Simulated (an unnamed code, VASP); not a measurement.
# Cross-check of Ga27As26C between VASP and the unnamed code

Wanted: the spread between two codes on one cell, functional and k mesh. The structure shown is the end of the VASP relaxation below.

Program: the unnamed code. Level of theory: plane waves, with VASP 6.6.1 beside it; single point at PBEsol. Results are calculated unless marked as measured.

### Step 1. Starting point

The cell holds 54 atoms: 1 C, 26 As and 27 Ga. Cell: a = 12.054 Å, b = 12.054 Å, c = 12.054 Å, α = 60.0°, β = 60.0°, γ = 60.0°. It derives from GaAs. Nearest the centre at fractional (0.250, 0.250, 0.250): C1 at 0.01 Å, Ga41 at 2.07 Å, Ga38 at 2.07 Å, Ga40 at 2.07 Å, Ga32 at 2.08 Å, As10 at 3.94 Å, As12 at 3.94 Å, As22 at 3.94 Å. The cell carries charge −1.

### Step 2. VASP: relaxation, PBEsol

This run makes the geometry at which the two programs are then compared.

Lines of VASP's logs that name or quote its potential files are left out.

Input file INCAR:

```
SYSTEM = Ga27As26C
PREC = Normal
ENCUT = 400
EDIFF = 1E-05
NELM = 120
ISMEAR = 0
SIGMA = 0.05
LREAL = Auto
ALGO = Fast
GGA = PS
NELECT = 216
NBANDS = 152
LORBIT = 11
LWAVE = True
LCHARG = .FALSE.
KPAR = 4
NCORE = 2
IBRION = 2
NSW = 50
ISIF = 2
EDIFFG = -0.03
POTIM = 0.4
MAXMIX = 40
ISYM = 0
```

Input file POSCAR:

```
Ga27As26C
1.0
    0.0000000000      8.5233765495      8.5233765495
    8.5233765495      0.0000000000      8.5233765495
    8.5233765495      8.5233765495      0.0000000000
C As Ga
1 26 27
Direct
    0.2514192800      0.2497437700      0.2514725900
    0.2500000000      0.2500000000      0.5833333300
    0.2500000000      0.2500000000      0.9166666700
    0.2500000000      0.5833333300      0.2500000000
    0.2500000000      0.5833333300      0.5833333300
    0.2500000000      0.5833333300      0.9166666700
    0.2500000000      0.9166666700      0.2500000000
    0.2500000000      0.9166666700      0.5833333300
    0.2500000000      0.9166666700      0.9166666700
    0.5833333300      0.2500000000      0.2500000000
    0.5833333300      0.2500000000      0.5833333300
    0.5833333300      0.2500000000      0.9166666700
    0.5833333300      0.5833333300      0.2500000000
    0.5833333300      0.5833333300      0.5833333300
    0.5833333300      0.5833333300      0.9166666700
    0.5833333300      0.9166666700      0.2500000000
    0.5833333300      0.9166666700      0.5833333300
    0.5833333300      0.9166666700      0.9166666700
    0.9166666700      0.2500000000      0.2500000000
    0.9166666700      0.2500000000      0.5833333300
    0.9166666700      0.2500000000      0.9166666700
    0.9166666700      0.5833333300      0.2500000000
    0.9166666700      0.5833333300      0.5833333300
    0.9166666700      0.5833333300      0.9166666700
    0.9166666700      0.9166666700      0.2500000000
    0.9166666700      0.9166666700      0.5833333300
    0.9166666700      0.9166666700      0.9166666700
    0.0000000000      0.0000000000      0.0000000000
    0.0000000000      0.0000000000      0.3333333300
    0.0000000000      0.0000000000      0.6666666700
    0.0000000000      0.3333333300      0.0000000000
    0.9983523000      0.3270586300      0.3386969600
    0.0000000000      0.3333333300      0.6666666700
    0.0000000000      0.6666666700      0.0000000000
    0.0000000000      0.6666666700      0.3333333300
    0.0000000000      0.6666666700      0.6666666700
    0.3333333300      0.0000000000      0.0000000000
    0.3342422600      0.0020903900      0.3317506900
    0.3333333300      0.0000000000      0.6666666700
    0.3318593700      0.3371510500      0.9978350300
    0.3236279300      0.3343582700      0.3376722500
    0.3333333300      0.3333333300      0.6666666700
    0.3333333300      0.6666666700      0.0000000000
    0.3333333300      0.6666666700      0.3333333300
    0.3333333300      0.6666666700      0.6666666700
    0.6666666700      0.0000000000      0.0000000000
    0.6666666700      0.0000000000      0.3333333300
    0.6666666700      0.0000000000      0.6666666700
    0.6666666700      0.3333333300      0.0000000000
    0.6666666700      0.3333333300      0.3333333300
    0.6666666700      0.3333333300      0.6666666700
    0.6666666700      0.6666666700      0.0000000000
    0.6666666700      0.6666666700      0.3333333300
    0.6666666700      0.6666666700      0.6666666700
```

Input file KPOINTS:

```
Automatic mesh
0
Gamma
2 2 2
0 0 0
```

Potentials, in the order of the species: C, As and Ga (PBE family, release 64).

The run is started by

```console
$ mpirun -np 8 vasp_std
```

Numbers of over 12 decimals in the logs are rounded to 6 here.

Output:

```text
[banner, memory and clock lines left out]
running    8 mpi-ranks, on    1 nodes
[...]
|                                                                             |
|               ----> ADVICE to this user running VASP <----                  |
|                                                                             |
|     You enforced a specific xc type in the INCAR file but a different       |
|     [... a line on the potential file left out ...]
|     I HOPE YOU KNOW WHAT YOU ARE DOING!                                     |
|                                                                             |

 LDA part: xc-table for (Slater+PW92), standard interpolation
 POSCAR, INCAR and KPOINTS ok, starting setup
[...]
entering main loop
       N       E                     dE             d eps       ncg     rms          rms(c)
DAV:   1     0.749182162488E+03    0.74918E+03   -0.68795E+04  2432   0.949E+02
DAV:   2    -0.166597314201E+03   -0.91578E+03   -0.87161E+03  2952   0.164E+02
[...]
RMM:  14    -0.241300465122E+03    0.45884E-05   -0.13497E-04  2279   0.170E-02    0.460E-03
RMM:  15    -0.241300467486E+03   -0.23639E-05   -0.27793E-05  1711   0.774E-03
   1 F= -.24130047E+03 E0= -.24129726E+03  d E =-.241300E+03
[... from here on, the cycles between the ionic steps are left out ...]
   2 F= -.24233421E+03 E0= -.24233418E+03  d E =-.103374E+01
   3 F= -.24334609E+03 E0= -.24334608E+03  d E =-.204563E+01
   4 F= -.24336502E+03 E0= -.24336498E+03  d E =-.206455E+01
   5 F= -.24370419E+03 E0= -.24370412E+03  d E =-.339166E+00
   6 F= -.24372446E+03 E0= -.24372438E+03  d E =-.359440E+00
   7 F= -.24381519E+03 E0= -.24381516E+03  d E =-.907313E-01
   8 F= -.24381790E+03 E0= -.24381788E+03  d E =-.934455E-01
   9 F= -.24382728E+03 E0= -.24382724E+03  d E =-.937905E-02
  10 F= -.24382830E+03 E0= -.24382825E+03  d E =-.103947E-01
  11 F= -.24382955E+03 E0= -.24382949E+03  d E =-.125336E-02
  12 F= -.24382961E+03 E0= -.24382955E+03  d E =-.131027E-02
  13 F= -.24383021E+03 E0= -.24383015E+03  d E =-.596369E-03
 trial-energy change:   -0.000596  1 .order   -0.000580   -0.000967   -0.000194
 step:   2.2978(harm=  2.2978)  dis= 0.00304  next Energy=  -243.830214 (dE=-0.605E-03)
 reached required accuracy - stopping structural energy minimisation
 writing wavefunctions
```

Parts of OUTCAR (step 2):

```text
  Total       -3.7952100     -3.7906286     -3.7967323     -0.0226928      0.0187000      0.0365240
  in kB       -4.9099987     -4.9040716     -4.9119681     -0.0293585      0.0241928      0.0472524
  external PRESSURE =      -4.9086795 kB  Pullay stress =       0.0000000 kB

 POSITION                                       TOTAL-FORCE (eV/Angst)
 -----------------------------------------------------------------------------------
      4.26319      4.25642      4.25748         0.006461      0.002748     -0.004823
      7.05504      7.05175      4.28142        -0.001198     -0.002302      0.002454
      9.99630      9.99450      4.28595        -0.003050     -0.002785     -0.001667
      7.05324      4.28473      7.04998         0.002639     -0.000350      0.004931
      9.94472      7.10252      7.10232         0.000504     -0.000716     -0.000170
     12.76364      9.99378      7.05283        -0.002216      0.001357     -0.002917
      9.99595      4.28645      9.99516        -0.004267     -0.000137     -0.005989
     12.76145      7.05122      9.99589         0.001481      0.002355     -0.004459
     15.62636      9.94762      9.94594         0.006026     -0.003797     -0.003775
      4.29217      7.04595      7.04424        -0.005238      0.008096      0.011896
      7.10275      9.94349      7.10267         0.000779      0.000228     -0.005272
      9.99714     12.75968      7.04973        -0.003895      0.001486      0.003741
      7.10205      7.10241      9.94347         0.001928     -0.000653     -0.002287
      9.94449      9.94413      9.94342         0.002624     -0.000848      0.001097
[...]
-----------------------------------------------------------------------------------
    total drift:                               -0.030488      0.006944      0.028081

  FREE ENERGIE OF THE ION-ELECTRON SYSTEM (eV)
  ---------------------------------------------------
  free  energy   TOTEN  =      -243.8302057112 eV

  energy  without entropy=     -243.8300863703  energy(sigma->0) =     -243.83014604

 reached required accuracy - stopping structural energy minimisation

[... 2 further parts left out ...]
```

The cell is charged against a uniform background. The gap is read on the k-mesh alone, so it is an upper bound where the band edges lie off the mesh. The PAW data sets were made with PBE, which is usual practice but a small mismatch for other functionals. The data set Ga keeps the semicore shell frozen, which is cheaper and a little less accurate.

(Continued in part 2 of 2.)

[Lines on the potential files, build, host, timing and source positions are cut from VASP's logs without a mark.]

[Logs are printed without paths, hosts, clocks, repeated set-up lines and the standing remarks that a program may print on its own settings, such as how far it seeks lower states.]

[Hosts, paths, dates, database ids (printed as entryN), source tags and the programs' standing remarks are cut or masked in the printed files.]
